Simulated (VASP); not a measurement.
# RbNaH2 (R-3m) in VASP: a series of runs

Aim: see how the results for RbNaH2 move with the level of theory and the settings. Levels: PBE, r2SCAN, PBE+D3(BJ). Tasks: relaxation of cell and atoms, single point.

Program: VASP 6.6.1. These are calculated values, not measurements. Logs are shortened: lines on timing, memory, paths and dates and some standing lists are left out, and cuts for length are marked.

### 1 The cell of the first run

Symmetry: R-3m, No. 166, trigonal system. Conventional cell: a = 3.832 Å, b = 3.832 Å, c = 19.255 Å, α = 90.00°, β = 90.00°, γ = 120.00°. Within 3.9 Å of Rb (site symmetry -3m) lie 6 H at 2.89 Å and 6 Rb at 3.83 Å and 6 Na at 3.90 Å. Within 3.4 Å of Na (site symmetry -3m) lie 6 H at 2.59 Å. H (site symmetry 3m) has 3 Na at 2.59 Å and 3 Rb at 2.89 Å and 3 H at 3.49 Å within 3.5 Å.

### 2 Relaxation of cell and atoms, PBE

Contents of INCAR:

```
SYSTEM = RbNaH2
ALGO     = Normal         ! electronic algorithm
EDIFF    = 1E-7           ! SCF threshold, eV
EDIFFG   = -0.001         ! ionic threshold
ENCUT    = 500            ! plane-wave cutoff, eV
GGA      = PE             ! functional
GGA_COMPAT= .False.      
IBRION   = 2              ! ionic algorithm
ISIF     = 3              ! what is computed and relaxed
ISMEAR   = 0              ! smearing method
LASPH    = .True.         ! aspherical terms in the spheres
LCHARG   = .False.        ! write CHGCAR
LREAL    = .False.        ! projectors in reciprocal space
LWAVE    = .False.        ! write WAVECAR
NELM     = 120            ! most SCF steps
NELMIN   = 4            
NSW      = 80             ! ionic steps
PREC     = Accurate       ! precision mode
SIGMA    = 0.01           ! smearing width, eV
```

Contents of KPOINTS:

```
k-points
0
Gamma
  6 6 6
  0 0 0
```

Contents of POSCAR:

```
RbNaH2
1.0
    1.9159594817      1.1061797225      6.4182138371
   -1.9159594817      1.1061797225      6.4182138371
    0.0000000000     -2.2123594450      6.4182138371
Rb Na H
1 1 2
Direct
    0.0000000000      0.0000000000      0.0000000000
    0.5000000000      0.5000000000      0.5000000000
    0.2365910375      0.2365910375      0.2365910375
    0.7634089625      0.7634089625      0.7634089625
```

Potentials or basis: VASP PAW PBE potentials, release 64 (Rb_sv, Na_pv, H).

Launch:

```sh
$ cat potpaw_PBE.64/Rb_sv/POTCAR potpaw_PBE.64/Na_pv/POTCAR potpaw_PBE.64/H/POTCAR > POTCAR
$ mpirun -np 1 vasp_std > vasp.out
```

OUTCAR:

```text
SYSTEM = RbNaH2
   EDIFF = 1E-7
   EDIFFG = -0.001
   ENCUT = 500
   GGA = PE
   IBRION = 2
   ISIF = 3
   ISMEAR = 0
   LASPH = .True.
   LREAL = .False.
   NELM = 120
   NELMIN = 4
   NSW = 80
   PREC = Accurate

 ion  position               nearest neighbor table
   1  0.000  0.000  0.000-   4 2.89   3 2.89   4 2.89   4 2.89   3 2.89   3 2.89   2 3.90   2 3.90
                             2 3.90   2 3.90   2 3.90   2 3.90
   2  0.500  0.500  0.500-   1 3.90   1 3.90   1 3.90   1 3.90   1 3.90   1 3.90
   3  0.237  0.237  0.237-   1 2.89   1 2.89   1 2.89
   4  0.763  0.763  0.763-   1 2.89   1 2.89   1 2.89

  LATTYP: Found a trigonal (rhomboedric) cell.
 ALAT       =     6.7888145631
 COS(alpha) =     0.8407003783

  Lattice vectors:

 A1 = (   1.9159594817,   1.1061797225,   6.4182138371)
 A2 = (  -1.9159594817,   1.1061797225,   6.4182138371)
 A3 = (   0.0000000000,  -2.2123594450,   6.4182138371)

Analysis of symmetry for initial positions (statically):
=====================================================================
 Subroutine PRICEL returns:
 Original cell was already a primitive cell.

 Routine SETGRP: Setting up the symmetry group for a
 trigonal (rhombohedral) supercell.

 Subroutine GETGRP returns: Found 12 space group operations
 (whereof 12 operations were pure point group operations)
 out of a pool of 12 trial point group operations.

The static configuration has the point symmetry D_3d.

Analysis of symmetry for dynamics (positions and initial velocities):
=====================================================================
 Subroutine PRICEL returns:
 Original cell was already a primitive cell.

 Routine SETGRP: Setting up the symmetry group for a
 trigonal (rhombohedral) supercell.

 Subroutine GETGRP returns: Found 12 space group operations
 (whereof 12 operations were pure point group operations)
 out of a pool of 12 trial point group operations.

The dynamic configuration has the point symmetry D_3d.

 Subroutine INISYM returns: Found 12 space group operations
 (whereof 12 operations are pure point group operations),
 and found     1 'primitive' translations

----------------------------------------------------------------------------------------

                                     Primitive cell

  volume of cell :      81.6164

  direct lattice vectors                    reciprocal lattice vectors
     1.915959482  1.106179723  6.418213837     0.260965853  0.150668705  0.051935529
    -1.915959482  1.106179723  6.418213837    -0.260965853  0.150668705  0.051935529
     0.000000000 -2.212359445  6.418213837     0.000000000 -0.301337411  0.051935529

  length of vectors
     6.788814563  6.788814563  6.788814563     0.305780206  0.305780206  0.305780206

  position of ions in fractional coordinates (direct lattice)
     0.000000000  0.000000000  0.000000000
     0.500000000  0.500000000  0.500000000
     0.236591037  0.236591037  0.236591037
     0.763408963  0.763408963  0.763408963

  ion indices of the primitive-cell ions
   primitive index   ion index
                 1           1
                 2           2
                 3           3
                 4           4

----------------------------------------------------------------------------------------

 KPOINTS: k-points

Automatic generation of k-mesh.
 Grid dimensions read from file:
 generate k-points for:    6    6    6

 Generating k-lattice:

  Cartesian coordinates                     Fractional coordinates (reciprocal lattice)
     0.043494309  0.025111451  0.008655922     0.166666667  0.000000000  0.000000000
    -0.043494309  0.025111451  0.008655922     0.000000000  0.166666667  0.000000000
     0.000000000 -0.050222902  0.008655922     0.000000000  0.000000000  0.166666667

  Length of vectors
     0.050963368  0.050963368  0.050963368

  Shift w.r.t. Gamma in fractional coordinates (k-lattice)
     0.000000000  0.000000000  0.000000000

 Subroutine IBZKPT returns following result:
 ===========================================

 Found     32 irreducible k-points:

 Following reciprocal coordinates:
            Coordinates               Weight
  0.000000  0.000000  0.000000      1.000000
  0.166667  0.000000  0.000000      6.000000
  0.333333 -0.000000  0.000000      6.000000
  0.500000  0.000000  0.000000      3.000000
  0.166667  0.166667  0.000000      6.000000
  0.333333  0.166667  0.000000     12.000000
[... 16 lines left out ...]
  0.500000  0.500000  0.166667      6.000000
 -0.333333  0.500000  0.166667     12.000000
 [... further k-points ...]
   k-points           NKPTS =     32   k-points in BZ     NKDIM =     32   number of bands    NBANDS=     13
   number of dos      NEDOS =    301   number of ions     NIONS =      4
   total plane-waves  NPLWV = 125000
   dimension x,y,z NGX =    50 NGY =   50 NGZ =   50
   dimension x,y,z NGXF=   100 NGYF=  100 NGZF=  100
   ions per type =               1   1   2
   NGX,Y,Z   is equivalent  to a cutoff of  12.24, 12.24, 12.24 a.u.
   NGXF,Y,Z  is equivalent  to a cutoff of  24.49, 24.49, 24.49 a.u.
 SYSTEM =  RbNaH2
   PREC   = accura    normal or accurate (medium, high low for compatibility)
   ISTART =      0    job   : 0-new  1-cont  2-samecut
   ICHARG =      2    charge: 1-file 2-atom 10-const
   ISPIN  =      1    spin polarized calculation?
   LNONCOLLINEAR =      F non collinear calculations
   LSORBIT =      F    spin-orbit coupling
   LASPH  =      T    aspherical Exc in radial PAW
   ENCUT  =  500.0 eV  36.75 Ry    6.06 a.u.  12.38 12.38 12.38*2*pi/ulx,y,z
   NELM   =    120;   NELMIN=  4; NELMDL= -5     # of ELM steps
   EDIFF  = 0.1E-06   stopping-criterion for ELM
   LREAL  =      F    real-space projection
   EDIFFG = -.1E-02   stopping-criterion for IOM
   NSW    =     80    number of steps for IOM
   IBRION =      2    ionic relax: 0-MD 1-quasi-New 2-CG
   NFREE  =      1    steps in history (QN), initial steepest desc. (CG)
   ISIF   =      3    stress and relaxation
   ISYM   =      2    0-nonsym 1-usesym 2-fastsym
   POTIM  = 0.5000    time-step for ionic-motion
   TEBEG  =    0.0;   TEEND  =   0.0 temperature during run
   PSTRESS=    0.0 pullay stress
   NELECT =      18.0000    total number of electrons
   NUPDOWN=      -1.0000    fix difference up-down
   EMIN   =  10.00;   EMAX   =-10.00  energy-range for DOS
   EFERMI =   0.00;   METHOD = LEGACY
   ISMEAR =     0;   SIGMA  =   0.01  broadening in eV -4-tet -1-fermi 0-gaus
   EFERMI_NEDOS =   21; number of points for ismear=-14 and -15
   IALGO  =     38    algorithm
   IMIX   =      4    mixing-type and parameters
     AMIX     =   0.40;   BMIX     =  1.00
     AMIX_MAG =   1.60;   BMIX_MAG =  1.00
  volume/ion in A,a.u.               =      20.40       137.69
  Fermi-wavevector in a.u.,A,eV,Ry     =   0.989099  1.869126 13.310814  0.978317
  Thomas-Fermi vector in A             =   2.120674
   LORBIT       =      0    0 simple, 1 ext, 2 COOP (PROOUT), +10 PAW based schemes
   GGA     = PE    functional components
   LHFCALC =     F    Hartree Fock is set to
   AEXX    =    0.0000 exact exchange contribution
   IVDW    =     0    specifies the selected vdW correction
   LEPSILON=     F    determine dielectric tensor
   LRPA    =     F    only Hartree local field effects (RPA)
 conjugate gradient relaxation of ions
 non-spin polarized calculation
 Gauss-broadening in eV      SIGMA  =   0.01
  energy-cutoff  :      500.00
  volume of cell :       81.62
 maximum number of plane-waves:      2085
 NGX is ok and might be reduce to    50
   NGX = 25   NGY = 25   NGZ = 25

--------------------------------------- Ionic step        1  -------------------------------------------

 number of electron      18.0000004 magnetization

 Free energy of the ion-electron system (eV)
  ---------------------------------------------------
  ext. energy  EPLUGINS =         0.00000000
  ---------------------------------------------------
  free energy    TOTEN  =        -9.46546895 eV

  energy without entropy =       -9.46546895  energy(sigma->0) =       -9.46546895

------------------------ aborting loop because EDIFF is reached ----------------------------------------

  FORCE on cell =-STRESS in cart. coord.  units (eV):
  Direction    XX          YY          ZZ          XY          YZ          ZX
  --------------------------------------------------------------------------------------
  -------------------------------------------------------------------------------------
  Total       -0.0189913     -0.0189913     -0.0224327      0.0000000      0.0000000      0.0000000
  in kB       -0.3728096     -0.3728096     -0.4403678      0.0000000      0.0000000      0.0000000
  external PRESSURE =      -0.3953290 kB  Pullay stress =       0.0000000 kB
[... 251 lines left out ...]
  energy  without entropy=       -9.4655000278  energy(sigma->0) =       -9.46550003

--------------------------------------- Ionic step        8  -------------------------------------------

 number of electron      18.0000003 magnetization

 Free energy of the ion-electron system (eV)
  ---------------------------------------------------
  ext. energy  EPLUGINS =         0.00000000
  ---------------------------------------------------
  free energy    TOTEN  =        -9.46550323 eV

  energy without entropy =       -9.46550323  energy(sigma->0) =       -9.46550323

 E-fermi :  -0.9121     XC(G=0):  -7.3941

 val. band max:       -1.0206559537   @ k =   0.5000   0.0000   0.0000
 cond. band min:       1.9351986074   @ k =   0.5000   0.5000   0.0000
 fundamental gap:      2.9558545611
 Fermi energy:        -0.9121097274

 k-point     1 :       0.0000    0.0000    0.0000
  band No.  band energies     occupation
      1     -27.2193      2.00000
      2     -23.5861      2.00000
      3     -23.5212      2.00000
      4     -23.5212      2.00000
      5     -11.3410      2.00000
      6     -10.9742      2.00000
      7     -10.9742      2.00000
      8      -3.6115      2.00000
      9      -1.1980      2.00000
     10       1.9745      0.00000
     11       6.1105      0.00000
     12       6.1105      0.00000
     13       7.1729      0.00000
[... 353 lines left out ...]
 k-point    24 :      -0.3333    0.5000    0.1667
  band No.  band energies     occupation
      1     -27.1285      2.00000
      2     -23.5826      2.00000
      3     -23.5397      2.00000
      4     -23.5290      2.00000
      5     -11.7389      2.00000
      6     -11.2904      2.00000
      7     -11.1453      2.00000
      8      -1.7632      2.00000
      9      -1.1779      2.00000
     10       2.5816      0.00000
     11       3.9469      0.00000
     12       4.9185      0.00000
     13       5.3280      0.00000

 [... further k-points ...]

------------------------ aborting loop because EDIFF is reached ----------------------------------------

  FORCE on cell =-STRESS in cart. coord.  units (eV):
  Direction    XX          YY          ZZ          XY          YZ          ZX
  --------------------------------------------------------------------------------------
  -------------------------------------------------------------------------------------
  Total        0.0001111      0.0001111     -0.0008297      0.0000000     -0.0000000      0.0000000
  in kB        0.0021870      0.0021870     -0.0163292      0.0000000     -0.0000000      0.0000000
  external PRESSURE =      -0.0039851 kB  Pullay stress =       0.0000000 kB
[... 19 lines left out ...]
  FREE ENERGIE OF THE ION-ELECTRON SYSTEM (eV)
  ---------------------------------------------------
  free  energy   TOTEN  =        -9.4655032257 eV

  energy  without entropy=       -9.4655032257  energy(sigma->0) =       -9.46550323

 reached required accuracy - stopping structural energy minimisation
```

Wall time 7.4 min (1 thread of Intel Xeon 8481C, shared host); peak memory 0.37 GiB.

Results:

- Free energy: -9.4655 eV
- Relaxed volume: 20.35 Å³/atom
- Relaxed cell: a = 6.783 Å, b = 6.783 Å, c = 6.783 Å, α = 32.79°, β = 32.79°, γ = 32.79°
- Space group after relaxing (to 0.1 Å): R-3m (No. 166)
- Energy gained by relaxing: 0.0 meV/atom
- Ionic steps: 8
- Pressure after relaxing: 0.0 GPa
- Band gap on the k mesh: 2.96 eV (least direct gap 3.17 eV)

Final structure:
```yaml
crystal:
  lattice:
    - [1.91435, 1.10525, 6.41223]
    - [-1.91435, 1.10525, 6.41223]
    - [0.00000, -2.21050, 6.41223]
  atoms:
    - { symbol: Rb, position: [0.00000, 0.00000, 0.00000] }
    - { symbol: Na, position: [0.50000, 0.50000, 0.50000] }
    - { symbol: H, position: [0.23650, 0.23650, 0.23650] }
    - { symbol: H, position: [0.76350, 0.76350, 0.76350] }
```

Levels at points of the mesh, in eV from the valence-band top:
| k point | band 6 | band 7 | band 8 | band 9 | band 10 | band 11 | band 12 | band 13 |
| --- | --- | --- | --- | --- | --- | --- | --- | --- |
| (0.00, 0.00, 0.00) | -9.95 | -9.95 | -2.59 | -0.18 | 3.00 | 7.13 | 7.13 | 8.19 |
| (0.50, 0.00, 0.00) | -10.14 | -10.12 | -0.91 | 0.00 | 3.58 | 4.79 | 4.90 | 7.54 |
| (0.50, 0.50, 0.00) | -10.14 | -10.12 | -0.58 | -0.35 | 2.96 | 5.31 | 5.72 | 7.61 |
| (0.50, 0.50, 0.50) | -9.95 | -9.95 | -1.80 | -1.41 | 4.28 | 6.60 | 7.14 | 7.14 |

A k mesh can miss the band edges.

### 3 Single point, r2SCAN

POSCAR is that of step 2.

Contents of INCAR.step1:

```
SYSTEM = RbNaH2
ALGO     = Normal         ! electronic algorithm
EDIFF    = 1E-5           ! SCF threshold, eV
ENCUT    = 550            ! plane-wave cutoff, eV
GGA      = PE             ! functional
GGA_COMPAT= .FALSE.      
ISMEAR   = 0              ! smearing method
LASPH    = .TRUE.         ! aspherical terms in the spheres
LCHARG   = .FALSE.        ! write CHGCAR
LREAL    = .FALSE.        ! projectors in reciprocal space
LWAVE    = .TRUE.         ! write WAVECAR
NBANDS   = 17             ! bands
NELM     = 120            ! most SCF steps
PREC     = Accurate       ! precision mode
SIGMA    = 0.02           ! smearing width, eV
```

Contents of INCAR.step2:

```
SYSTEM = RbNaH2
ALGO     = Normal         ! electronic algorithm
EDIFF    = 1E-6           ! SCF threshold, eV
ENCUT    = 550            ! plane-wave cutoff, eV
GGA_COMPAT= .FALSE.      
ISIF     = 2              ! what is computed and relaxed
ISMEAR   = 0              ! smearing method
ISTART   = 1            
LASPH    = .TRUE.         ! aspherical terms in the spheres
LCHARG   = .TRUE.         ! write CHGCAR
LELF     = .TRUE.         ! ELF
LMIXTAU  = .TRUE.       
LREAL    = .FALSE.        ! projectors in reciprocal space
LVHAR    = .TRUE.       
LWAVE    = .FALSE.        ! write WAVECAR
METAGGA  = R2SCAN         ! meta-GGA
NBANDS   = 17             ! bands
NELM     = 120            ! most SCF steps
PREC     = Accurate       ! precision mode
SIGMA    = 0.02           ! smearing width, eV
```

Contents of KPOINTS:

```
k-points
0
G
  6 6 6
  0 0 0
```

Potentials or basis: VASP PAW PBE potentials, release 64 (Rb_sv, Na_pv, H).

Launch:

```sh
$ cat potpaw_PBE.64/Rb_sv/POTCAR potpaw_PBE.64/Na_pv/POTCAR potpaw_PBE.64/H/POTCAR > POTCAR
$ cp INCAR.step1 INCAR
$ mpirun -np 1 vasp_std > vasp.out
$ cp INCAR.step2 INCAR
$ mpirun -np 1 vasp_std > vasp.out
```

Run time: 9.2 min. Hardware: 1 thread of Intel Xeon 8481C, shared host; peak memory 0.45 GiB.

The run converged. Its results:

```yaml
Free_energy: -25.2206 eV
Pressure: -0.4 GPa
Largest_force: 0.019 eV/Å
Band_gap_on_the_k_mesh: 3.42 eV (least direct gap 3.66 eV)
```

Forces on the atoms (eV/Å):
```
Rb   0.000  0.000  0.000
Na   0.000  0.000  0.000
H    0.000  0.000 -0.019
H    0.000  0.000  0.019
```

Stress tensor (GPa, compression positive):
```
-0.52  0.00  0.00
 0.00 -0.52  0.00
 0.00  0.00 -0.22
```

Levels at points of the mesh, in eV from the valence-band top:
```
           k point  band 5  band 6  band 7  band 8  band 9  band 10  band 11  band 12  band 13  band 14
(0.00, 0.00, 0.00)  -10.65  -10.30  -10.30   -2.54   -0.19     3.48     7.70     7.70     8.93     9.51
(0.50, 0.00, 0.00)  -11.17  -10.49  -10.45   -0.91    0.00     4.01     5.32     5.38     8.13     8.26
(0.50, 0.50, 0.00)  -11.17  -10.49  -10.45   -0.58   -0.36     3.42     5.75     6.23     8.18     8.58
(0.50, 0.50, 0.50)  -10.66  -10.30  -10.30   -1.77   -1.35     4.75     7.20     7.71     7.71     8.69
```

Caveat: the PAW data sets were made with another functional, which shifts forces and pressure a little. A k mesh can miss the band edges.

(Continued in part 2 of 2.)
